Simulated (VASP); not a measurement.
# SbAs2N with LDA: from relaxation to properties, part 2 of 2

Aim: relax SbAs2N, then compute properties on the relaxed cell. The cell is invented: it takes the structure of a Materials Project entry for SbAs (space group 160 there), with some of its atoms replaced by other elements, volume scaled by an estimate. It may not be a known or stable phase.

VASP 6.6.1, plane waves and PAW; the level of theory is named at each step.

Still holding for the runs below: The k-mesh is coarse for a metal.

So far. Step 5 (Band structure (LDA)): There is no gap at this level. Step 6 (Total and projected DOS (LDA)): The finer mesh and the other smearing move the Fermi level by -0.06 eV from the 7×8×5 run, one measure of the sampling error in the zero of the bands above. Of the states within 0.3 eV of the Fermi level, the largest shares in the PAW spheres are As p 22 %, N p 11 % and Sb p 11 %. The rest lies in smaller channels or between the spheres.

**7. Band structure (r2SCAN)**

This step: r2SCAN; plane waves and PAW (Sb, As, N); invented cell (VASP 6.6.1).

Levels along the symmetry lines show where the bands peak and cross; KPOINTS_OPT computes them in the converged potential. r2SCAN adds the kinetic-energy density, costs more than a GGA and is run with LASPH.

File INCAR:

```
SYSTEM = SbAs2N
PREC = Accurate
ENCUT = 520
EDIFF = 1E-06
NELM = 100
ISMEAR = -1
SIGMA = 0.05
LREAL = .FALSE.
ALGO = Normal
METAGGA = R2SCAN
LASPH = .TRUE.
NBANDS = 24
LORBIT = 11
LWAVE = .FALSE.
LCHARG = .FALSE.
KPAR = 2
```

File POSCAR:

```
SbAs2N
1.0
    4.2432892473      0.0000000000     -0.7993069669
    0.0000000000      3.5446430300      0.0000000000
   -1.6100582634      0.0000000000      5.6137522406
Sb As N
1 2 1
Direct
    0.5862297837      0.0000000000      0.7675427822
    0.0873000564      0.5000000000      0.6746475098
    0.5373421872      0.0000000000      0.2304842762
    0.7891199726      0.5000000000      0.3273294318
```

File KPOINTS:

```
Automatic mesh
0
Gamma
7 8 5
0 0 0
```

File KPOINTS_OPT:

```
Line mode
16
Line-mode
Reciprocal
  0.00000000   0.00000000   0.00000000 GAMMA
  0.00000000   0.00000000  -0.50000000 Y

  0.00000000   0.00000000  -0.50000000 Y
 -0.41835353   0.00000000  -0.24601664 H

 -0.41835353   0.00000000  -0.24601664 H
 -0.50000000   0.00000000   0.00000000 C

 -0.50000000   0.00000000   0.00000000 C
 -0.50000000  -0.50000000   0.00000000 E

 -0.50000000  -0.50000000   0.00000000 E
 -0.58164647  -0.50000000   0.24601664 M1

 -0.58164647  -0.50000000   0.24601664 M1
 -0.50000000  -0.50000000   0.50000000 A

 -0.50000000  -0.50000000   0.50000000 A
 -0.50000000   0.00000000   0.50000000 X

 -0.50000000   0.00000000   0.50000000 X
 -0.58164647   0.00000000   0.24601664 H1

 -0.41835353  -0.50000000  -0.24601664 M
  0.00000000  -0.50000000  -0.50000000 D

  0.00000000  -0.50000000  -0.50000000 D
  0.00000000  -0.50000000   0.00000000 Z

  0.00000000   0.00000000  -0.50000000 Y
  0.00000000  -0.50000000  -0.50000000 D
```

The projector-augmented-wave data sets are Sb, As and N (LDA family, release 64).

Run with:

```sh
$ mpirun -np 2 vasp_std
```

It took 3.1 min on 2 MPI ranks of Intel Xeon 6975P-C (Granite Rapids), shared host; peak memory 0.75 GiB; 6.2 min of CPU time.

The PAW data sets were made with LDA, a small mismatch for this functional. At this level the cell is under a pressure of 2.6 GPa, so at these settings it is away from equilibrium.

This step gave:

* irreducible k-points: 90
* free energy (TOTEN): -745.2854 eV
* energy at zero smearing: -745.2833 eV
* Fermi energy: 6.093 eV
* pressure: 2.596 GPa

The electronic bands at the labelled points (eV, zero at the Fermi level; # counts the bands kept):

```
          point     #4     #5     #6     #7     #8    #9   #10   #11
              Γ  -4.14  -2.62  -1.15  -1.15  -0.29  3.57  4.08  4.37
0.47 of the way  -4.18  -2.68  -1.41  -1.06   0.07  2.21  4.43  4.46
              Y  -4.09  -2.64  -1.70  -0.49   0.10  0.91  3.94  4.91
0.47 of the way  -3.82  -2.15  -1.42  -0.30  -0.23  1.77  3.93  4.07
              H  -4.01  -1.24  -0.65  -0.59   0.81  2.50  3.10  3.59
0.47 of the way  -4.33  -1.23  -0.64  -0.45   1.37  2.41  2.84  3.84
              C  -4.47  -1.23  -0.63  -0.38   1.71  2.37  2.57  4.02
0.53 of the way  -4.94  -3.17  -2.02  -1.53   2.09  2.47  3.85  5.54
              E  -4.77  -4.25  -3.05  -2.01   1.22  3.75  5.17  5.41
0.47 of the way  -4.85  -4.03  -2.95  -2.08   1.33  3.69  4.78  5.11
             M1  -5.07  -3.39  -2.66  -2.20   1.68  2.84  4.32  4.83
0.47 of the way  -5.57  -3.68  -2.33  -1.84   1.38  2.92  4.32  4.68
              A  -5.43  -4.42  -2.13  -0.74  -0.01  3.89  4.32  4.84
0.47 of the way  -4.06  -2.77  -2.68  -0.84   0.76  1.75  4.12  4.85
              X  -2.69  -2.00  -0.77  -0.11   0.50  2.09  2.60  3.58
0.47 of the way  -3.11  -1.53  -0.85  -0.29   0.56  2.21  2.88  3.58
             H1  -4.01  -1.24  -0.65  -0.59   0.81  2.50  3.10  3.59
      jump to M  -5.07  -3.39  -2.66  -2.20   1.68  2.84  4.32  4.83
0.47 of the way  -4.36  -2.35  -2.17  -1.34   0.80  1.62  3.22  3.32
              D  -3.59  -1.57  -1.28  -0.46  -0.01  0.43  1.25  1.77
0.53 of the way  -3.70  -2.83  -1.34  -1.08   0.24  0.89  2.13  3.54
              Z  -3.74  -3.12  -1.44  -0.83   0.06  0.65  3.51  4.36
      jump to Y  -4.09  -2.64  -1.70  -0.49   0.10  0.91  3.94  4.91
0.53 of the way  -3.84  -2.29  -2.05  -0.15   0.58  2.14  2.55  2.91
              D  -3.59  -1.57  -1.28  -0.46  -0.01  0.43  1.25  1.77
```

Of the projections kept (Sb, As, N), the largest for each band there; the rest of the weight can lie on other orbitals:

```
point       #4       #5       #6       #7       #8       #9      #10      #11
    Γ  As 0.61   N 0.58   N 0.61  As 0.57  As 0.89  As 0.61  As 0.63  As 0.64
    Y  As 0.58   N 0.39  As 0.63  As 0.80  Sb 0.44  As 0.71  As 0.50  As 0.51
    H  As 0.46  As 0.44  As 0.70  As 0.50  As 0.60  Sb 0.67  As 0.54  As 0.53
    C   N 0.48  As 0.45  As 0.74  As 0.48  As 0.61  Sb 0.71  As 0.52  As 0.46
    E   N 0.51  As 0.60   N 0.74  As 0.52  As 0.71  As 0.60   N 0.57  As 0.45
   M1  As 0.49  As 0.52   N 0.72  As 0.57  As 0.64  As 0.48  As 0.51  As 0.44
```

Force by atom:

```
atom  x (eV/Å)  y (eV/Å)  z (eV/Å)   size
 Sb1    -0.213     0.000     0.023  0.214
 As2     0.142     0.000    -0.103  0.175
 As3    -0.119     0.000     0.013  0.120
  N4     0.190     0.000     0.066  0.201
```

There is no gap at this level.

**8. Core-level energies (LDA)**

This step: LDA; plane waves and PAW (Sb, As, N); invented cell (VASP 6.6.1).

Core levels shift with the potential at each site, so they tell like atoms on unlike sites apart.

INCAR: that of step 7 with these lines changed.

```diff
@@ -9,5 +9,4 @@
 ALGO = Normal
-METAGGA = R2SCAN
-LASPH = .TRUE.
-NBANDS = 24
+GGA = CA
+NBANDS = 16
 LORBIT = 11
@@ -16 +15,2 @@
 KPAR = 2
+ICORELEVEL = 1
```

POSCAR is that of step 7.

KPOINTS is that of step 7.

Run with:

```sh
$ mpirun -np 2 vasp_std
```

The job ended after 19 s (2 MPI ranks; peak memory 0.5 GiB).

These are scalar-relativistic Kohn-Sham levels of the ground state, with no core hole, so they are not binding energies.

This step gave:

```
bands                   : 16
free energy (TOTEN)     : -22.72 eV
energy at zero smearing : -22.72 eV
Fermi energy            : 5.892 eV
pressure                : 0.004664 GPa
```

Kohn-Sham core levels. Core levels, by row:

```
atom  shell  level below the Fermi level (eV)
 Sb1     1s                             30118
 Sb1     2s                              4585
 Sb1     2p                              4122
 Sb1     3s                             894.7
 Sb1     3p                             743.3
 Sb1     3d                             510.7
 Sb1     4s                             143.2
 Sb1     4p                              96.6
 Sb1     4d                             28.87
 As2     1s                             11654
 As2     2s                              1475
 As2     2p                              1295
 As2     3s                               184
 As2     3p                             128.2
 As2     3d                             35.94
 As3     1s                             11654
 As3     2s                              1476
 As3     2p                              1296
 As3     3s                             184.5
 As3     3p                             128.7
 As3     3d                             36.41
  N4     1s                             373.6
```

The As 1s level differs by about 0.8 eV between unlike sites.

**9. What came out**

| Item | Value |
| --- | --- |
| relaxed volume | 19.97 Å³/atom |
| relaxed conventional cell a, b, c | 4.318, 3.545, 5.488 Å; angles 90.0, 108.0, 90.0° |
| space group after relaxing, within 0.02 Å | Pm (No. 6) |
| band gap | none, a metal |
| DOS at the Fermi level | 0.751 states/eV/cell |
| band gap (r2SCAN) | none, a metal |
| shallowest level of the frozen cores | Sb1 4d, 28.9 eV deep |

What this shows: With LDA, SbAs2N relaxes to 19.97 Å³/atom in space group Pm (held by the symmetry of the run) and comes out as a metal. Band structure (LDA): Of the bands kept, 2 cross the Fermi level on this path. Band structure (r2SCAN): Of the bands kept, 2 cross the Fermi level on this path. The other levels ran on the cell relaxed with LDA, and without spin-orbit coupling unless named. Spin-orbit coupling is left out, and with elements this heavy it would split and shift bands near the Fermi level. The k-sampling is coarse for a metal, so the Fermi level, pressures and the shape of the cell carry errors. No search among competing phases was made. All values are for a static lattice at zero temperature.

[Lines on the potential files, build, host, timing and source positions are cut from VASP's logs without a mark.]

[Logs are printed without paths, hosts, clocks, repeated set-up lines and the standing remarks that a program may print on its own settings, such as how far it seeks lower states.]

[Hosts, paths, dates, database ids (printed as entryN), source tags and the programs' standing remarks are cut or masked in the printed files.]

[A measured line is paired with the nearest computed mode of its activity, which favours agreement.]

[In band tables of VASP the shares of atoms and orbitals are scaled to a sum of 1 inside the atoms' spheres.]
